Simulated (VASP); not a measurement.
# RbGe (Fm-3m) in VASP: single point with PBEsol

Aim: the single point of RbGe with PBEsol.

Everything below comes from runs of VASP 6.6.1. Logs are shortened: lines on timing, memory, paths and dates and some standing lists are left out, and cuts for length are marked.

## 1. The cell of the first run

Symmetry: Fm-3m, No. 225, cubic system. Conventional cell: a = 7.350 Å, b = 7.350 Å, c = 7.350 Å, α = 90.00°, β = 90.00°, γ = 90.00°. Rb (site symmetry m-3m) has 6 Ge at 3.68 Å within 4.8 Å. Within 4.8 Å of Ge (site symmetry m-3m) lie 6 Rb at 3.68 Å.

## 2. Single point, PBEsol

INCAR reads:

```
PREC     = Accurate       # precision mode
ENCUT    = 500            # plane-wave cutoff, eV
EDIFF    = 1E-6           # SCF threshold, eV
ISMEAR   = 0              # smearing method
SIGMA    = 0.1            # smearing width, eV
LREAL    = F              # projectors in reciprocal space
LASPH    = T              # aspherical terms in the spheres
NELM     = 120            # most SCF steps
ALGO     = Normal         # electronic algorithm
ISIF     = 2              # what is computed and relaxed
LWAVE    = F              # write WAVECAR
LCHARG   = F              # write CHGCAR
GGA      = PS             # functional
NBANDS   = 18             # bands
GGA_COMPAT= F
```

KPOINTS reads:

```
Automatic mesh
0
Gamma
  7 7 7
```

POSCAR reads:

```
RbGe
1.0
    0.0000000000      3.6750247712      3.6750247712
    3.6750247712      0.0000000000      3.6750247712
    3.6750247712      3.6750247712      0.0000000000
Rb Ge
1 1
Direct
    0.0000000000      0.0000000000      0.0000000000
    0.5000000000      0.5000000000      0.5000000000
```

Potentials or basis: VASP PAW PBE potentials, release 64 (Rb_sv, Ge_d).

Run with:

```bash
cat potpaw_PBE.64/Rb_sv/POTCAR potpaw_PBE.64/Ge_d/POTCAR > POTCAR
mpirun -np 1 vasp_std > vasp.out
```

OUTCAR:

```text
PREC = Accurate
   ENCUT = 500
   EDIFF = 1E-6
   ISMEAR = 0
   LREAL = F
   LASPH = T
   NELM = 120
   ISIF = 2
   GGA = PS

 ion  position               nearest neighbor table
   1  0.000  0.000  0.000-   2 3.68   2 3.68   2 3.68   2 3.68   2 3.68   2 3.68
   2  0.500  0.500  0.500-   1 3.68   1 3.68   1 3.68   1 3.68   1 3.68   1 3.68

  LATTYP: Found a face centered cubic cell.
 ALAT       =     7.3500495424

  Lattice vectors:

 A1 = (   0.0000000000,   3.6750247712,   3.6750247712)
 A2 = (   3.6750247712,   0.0000000000,   3.6750247712)
 A3 = (   3.6750247712,   3.6750247712,   0.0000000000)

Analysis of symmetry for initial positions (statically):
=====================================================================
 Subroutine PRICEL returns:
 Original cell was already a primitive cell.

 Routine SETGRP: Setting up the symmetry group for a
 face centered cubic supercell.

 Subroutine GETGRP returns: Found 48 space group operations
 (whereof 48 operations were pure point group operations)
 out of a pool of 48 trial point group operations.

The static configuration has the point symmetry O_h .

Analysis of symmetry for dynamics (positions and initial velocities):
=====================================================================
 Subroutine PRICEL returns:
 Original cell was already a primitive cell.

 Routine SETGRP: Setting up the symmetry group for a
 face centered cubic supercell.

 Subroutine GETGRP returns: Found 48 space group operations
 (whereof 48 operations were pure point group operations)
 out of a pool of 48 trial point group operations.

The dynamic configuration has the point symmetry O_h .

 Subroutine INISYM returns: Found 48 space group operations
 (whereof 48 operations are pure point group operations),
 and found     1 'primitive' translations

----------------------------------------------------------------------------------------

                                     Primitive cell

  volume of cell :      99.2684

  direct lattice vectors                    reciprocal lattice vectors
     0.000000000  3.675024771  3.675024771    -0.136053505  0.136053505  0.136053505
     3.675024771  0.000000000  3.675024771     0.136053505 -0.136053505  0.136053505
     3.675024771  3.675024771  0.000000000     0.136053505  0.136053505 -0.136053505

  length of vectors
     5.197269873  5.197269873  5.197269873     0.235651583  0.235651583  0.235651583

  position of ions in fractional coordinates (direct lattice)
     0.000000000  0.000000000  0.000000000
     0.500000000  0.500000000  0.500000000

  ion indices of the primitive-cell ions
   primitive index   ion index
                 1           1
                 2           2

----------------------------------------------------------------------------------------

 KPOINTS: Automatic mesh

Automatic generation of k-mesh.
 Grid dimensions read from file:
 generate k-points for:    7    7    7

 Generating k-lattice:

  Cartesian coordinates                     Fractional coordinates (reciprocal lattice)
    -0.019436215  0.019436215  0.019436215     0.142857143  0.000000000  0.000000000
     0.019436215 -0.019436215  0.019436215     0.000000000  0.142857143  0.000000000
     0.019436215  0.019436215 -0.019436215     0.000000000  0.000000000  0.142857143

  Length of vectors
     0.033664512  0.033664512  0.033664512

  Shift w.r.t. Gamma in fractional coordinates (k-lattice)
     0.000000000  0.000000000  0.000000000

 Subroutine IBZKPT returns following result:
 ===========================================

 Found     20 irreducible k-points:

 Following reciprocal coordinates:
            Coordinates               Weight
  0.000000  0.000000  0.000000      1.000000
  0.142857  0.000000  0.000000      8.000000
  0.285714  0.000000  0.000000      8.000000
  0.428571  0.000000  0.000000      8.000000
  0.142857  0.142857  0.000000      6.000000
  0.285714  0.142857  0.000000     24.000000
[... 12 lines left out ...]
 -0.428571  0.428571  0.142857     24.000000
 -0.285714  0.428571  0.142857     24.000000
   k-points           NKPTS =     20   k-points in BZ     NKDIM =     20   number of bands    NBANDS=     18
   number of dos      NEDOS =    301   number of ions     NIONS =      2
   total plane-waves  NPLWV =  64000
   dimension x,y,z NGX =    40 NGY =   40 NGZ =   40
   dimension x,y,z NGXF=    80 NGYF=   80 NGZF=   80
   ions per type =               1   1
   NGX,Y,Z   is equivalent  to a cutoff of  12.79, 12.79, 12.79 a.u.
   NGXF,Y,Z  is equivalent  to a cutoff of  25.59, 25.59, 25.59 a.u.
 SYSTEM =  unknown system
   PREC   = accura    normal or accurate (medium, high low for compatibility)
   ISTART =      0    job   : 0-new  1-cont  2-samecut
   ICHARG =      2    charge: 1-file 2-atom 10-const
   ISPIN  =      1    spin polarized calculation?
   LNONCOLLINEAR =      F non collinear calculations
   LSORBIT =      F    spin-orbit coupling
   LASPH  =      T    aspherical Exc in radial PAW
   ENCUT  =  500.0 eV  36.75 Ry    6.06 a.u.   9.48  9.48  9.48*2*pi/ulx,y,z
   NELM   =    120;   NELMIN=  2; NELMDL= -5     # of ELM steps
   EDIFF  = 0.1E-05   stopping-criterion for ELM
   LREAL  =      F    real-space projection
   EDIFFG = 0.1E-04   stopping-criterion for IOM
   NSW    =      0    number of steps for IOM
   IBRION =     -1    ionic relax: 0-MD 1-quasi-New 2-CG
   NFREE  =      0    steps in history (QN), initial steepest desc. (CG)
   ISIF   =      2    stress and relaxation
   ISYM   =      2    0-nonsym 1-usesym 2-fastsym
   POTIM  = 0.5000    time-step for ionic-motion
   TEBEG  =    0.0;   TEEND  =   0.0 temperature during run
   PSTRESS=    0.0 pullay stress
   NELECT =      23.0000    total number of electrons
   NUPDOWN=      -1.0000    fix difference up-down
   EMIN   =  10.00;   EMAX   =-10.00  energy-range for DOS
   EFERMI =   0.00;   METHOD = LEGACY
   ISMEAR =     0;   SIGMA  =   0.10  broadening in eV -4-tet -1-fermi 0-gaus
   EFERMI_NEDOS =   21; number of points for ismear=-14 and -15
   IALGO  =     38    algorithm
   IMIX   =      4    mixing-type and parameters
     AMIX     =   0.40;   BMIX     =  1.00
     AMIX_MAG =   1.60;   BMIX_MAG =  1.00
  volume/ion in A,a.u.               =      49.63       334.95
  Fermi-wavevector in a.u.,A,eV,Ry     =   1.005496  1.900113 13.755802  1.011023
  Thomas-Fermi vector in A             =   2.138179
   LORBIT       =      0    0 simple, 1 ext, 2 COOP (PROOUT), +10 PAW based schemes
   GGA     = PS    functional components
   LHFCALC =     F    Hartree Fock is set to
   AEXX    =    0.0000 exact exchange contribution
   IVDW    =     0    specifies the selected vdW correction
   LEPSILON=     F    determine dielectric tensor
   LRPA    =     F    only Hartree local field effects (RPA)
 non-spin polarized calculation
 Gauss-broadening in eV      SIGMA  =   0.10
  energy-cutoff  :      500.00
  volume of cell :       99.27
 maximum number of plane-waves:      2565
 NGX is ok and might be reduce to    40
   NGX = 19   NGY = 19   NGZ = 19

 number of electron      22.9999987 magnetization

 Free energy of the ion-electron system (eV)
  ---------------------------------------------------
  ext. energy  EPLUGINS =         0.00000000
  ---------------------------------------------------
  free energy    TOTEN  =        -4.02949341 eV

  energy without entropy =       -3.99996084  energy(sigma->0) =       -4.01472713

 E-fermi :   0.0886     XC(G=0):  -7.1680

 val. band max:        0.0816266005   @ k =  -0.4286   0.4286   0.1429
 cond. band min:       0.0906899261   @ k =  -0.4286   0.4286   0.1429
 fundamental gap:      0.0090633256
 Fermi energy:         0.0885933694

 k-point     1 :       0.0000    0.0000    0.0000
  band No.  band energies     occupation
      1     -26.9261      2.00000
      2     -24.6276      2.00000
      3     -24.6276      2.00000
      4     -24.6239      2.00000
      5     -24.6239      2.00000
      6     -24.6239      2.00000
[... 10 lines left out ...]
     17       4.3231      0.00000
     18       5.2767      0.00000

 k-point     2 :       0.1429    0.0000    0.0000
  band No.  band energies     occupation
      1     -26.9255      2.00000
      2     -24.6276      2.00000
      3     -24.6276      2.00000
      4     -24.6239      2.00000
      5     -24.6239      2.00000
      6     -24.6239      2.00000
[... 10 lines left out ...]
     17       4.5619      0.00000
     18       5.6150      0.00000

 k-point     3 :       0.2857    0.0000    0.0000
  band No.  band energies     occupation
      1     -26.9241      2.00000
      2     -24.6276      2.00000
      3     -24.6276      2.00000
      4     -24.6239      2.00000
      5     -24.6239      2.00000
      6     -24.6239      2.00000
[... 10 lines left out ...]
     17       5.1866      0.00000
     18       6.4580      0.00000

 k-point     4 :       0.4286    0.0000    0.0000
  band No.  band energies     occupation
      1     -26.9230      2.00000
      2     -24.6276      2.00000
      3     -24.6276      2.00000
      4     -24.6239      2.00000
      5     -24.6238      2.00000
      6     -24.6238      2.00000
[... 291 lines left out ...]
      4     -24.6239      2.00000
      5     -24.6238      2.00000
      6     -24.6238      2.00000
[... 10 lines left out ...]
     17       6.4789      0.00000
     18       6.7679      0.00000

 k-point    19 :      -0.4286    0.4286    0.1429
  band No.  band energies     occupation
      1     -26.9222      2.00000
      2     -24.6275      2.00000
      3     -24.6273      2.00000
      4     -24.6239      2.00000
      5     -24.6238      2.00000
      6     -24.6237      2.00000
[... 10 lines left out ...]
     17       6.6916      0.00000
     18       6.7334      0.00000

 k-point    20 :      -0.2857    0.4286    0.1429
  band No.  band energies     occupation
      1     -26.9221      2.00000
      2     -24.6275      2.00000
      3     -24.6273      2.00000
      4     -24.6239      2.00000
      5     -24.6238      2.00000
      6     -24.6237      2.00000
[... 10 lines left out ...]
     17       6.2792      0.00000
     18       7.2681      0.00000

------------------------ aborting loop because EDIFF is reached ----------------------------------------

  FORCE on cell =-STRESS in cart. coord.  units (eV):
  Direction    XX          YY          ZZ          XY          YZ          ZX
  --------------------------------------------------------------------------------------
  -------------------------------------------------------------------------------------
  Total       -0.7703394     -0.7703394     -0.7703394      0.0000000      0.0000000     -0.0000000
  in kB      -12.4331696    -12.4331696    -12.4331696      0.0000000      0.0000000     -0.0000000
  external PRESSURE =     -12.4331696 kB  Pullay stress =       0.0000000 kB

 VOLUME and BASIS-vectors are now :
 -----------------------------------------------------------------------------
  energy-cutoff  :      500.00
  volume of cell :       99.27
      direct lattice vectors                 reciprocal lattice vectors
     0.000000000  3.675024771  3.675024771    -0.136053505  0.136053505  0.136053505
     3.675024771  0.000000000  3.675024771     0.136053505 -0.136053505  0.136053505
     3.675024771  3.675024771  0.000000000     0.136053505  0.136053505 -0.136053505

 POSITION                                       TOTAL-FORCE (eV/Angst)
 -----------------------------------------------------------------------------------
      0.00000      0.00000      0.00000         0.000000      0.000000      0.000000
      3.67502      3.67502      3.67502         0.000000     -0.000000      0.000000
 -----------------------------------------------------------------------------------
    total drift:                                0.000000     -0.000000      0.000000

  FREE ENERGIE OF THE ION-ELECTRON SYSTEM (eV)
  ---------------------------------------------------
  free  energy   TOTEN  =        -4.0294934115 eV

  energy  without entropy=       -3.9999608397  energy(sigma->0) =       -4.01472713
```

It took 37 s on 1 thread of Intel Xeon 8481C, shared host; peak memory 0.25 GiB.

Results:

- Free energy: -4.0295 eV
- Pressure: -1.2 GPa
- Band gap on the k mesh: zero (an odd number of electrons rules out a gap without spin polarisation)

Levels at points of the mesh, in eV from the Fermi level:
| k point | band 8 | band 9 | band 10 | band 11 | band 12 | band 13 | band 14 | band 15 |
| --- | --- | --- | --- | --- | --- | --- | --- | --- |
| (0.00, 0.00, 0.00) | -11.12 | -11.12 | -7.78 | 0.79 | 0.79 | 0.79 | 2.18 | 4.23 |

Caveat: the PAW data sets were made with another functional, which shifts forces and pressure a little; an odd number of electrons without spin polarisation forces a metal; a magnetic or distorted state may lie lower.
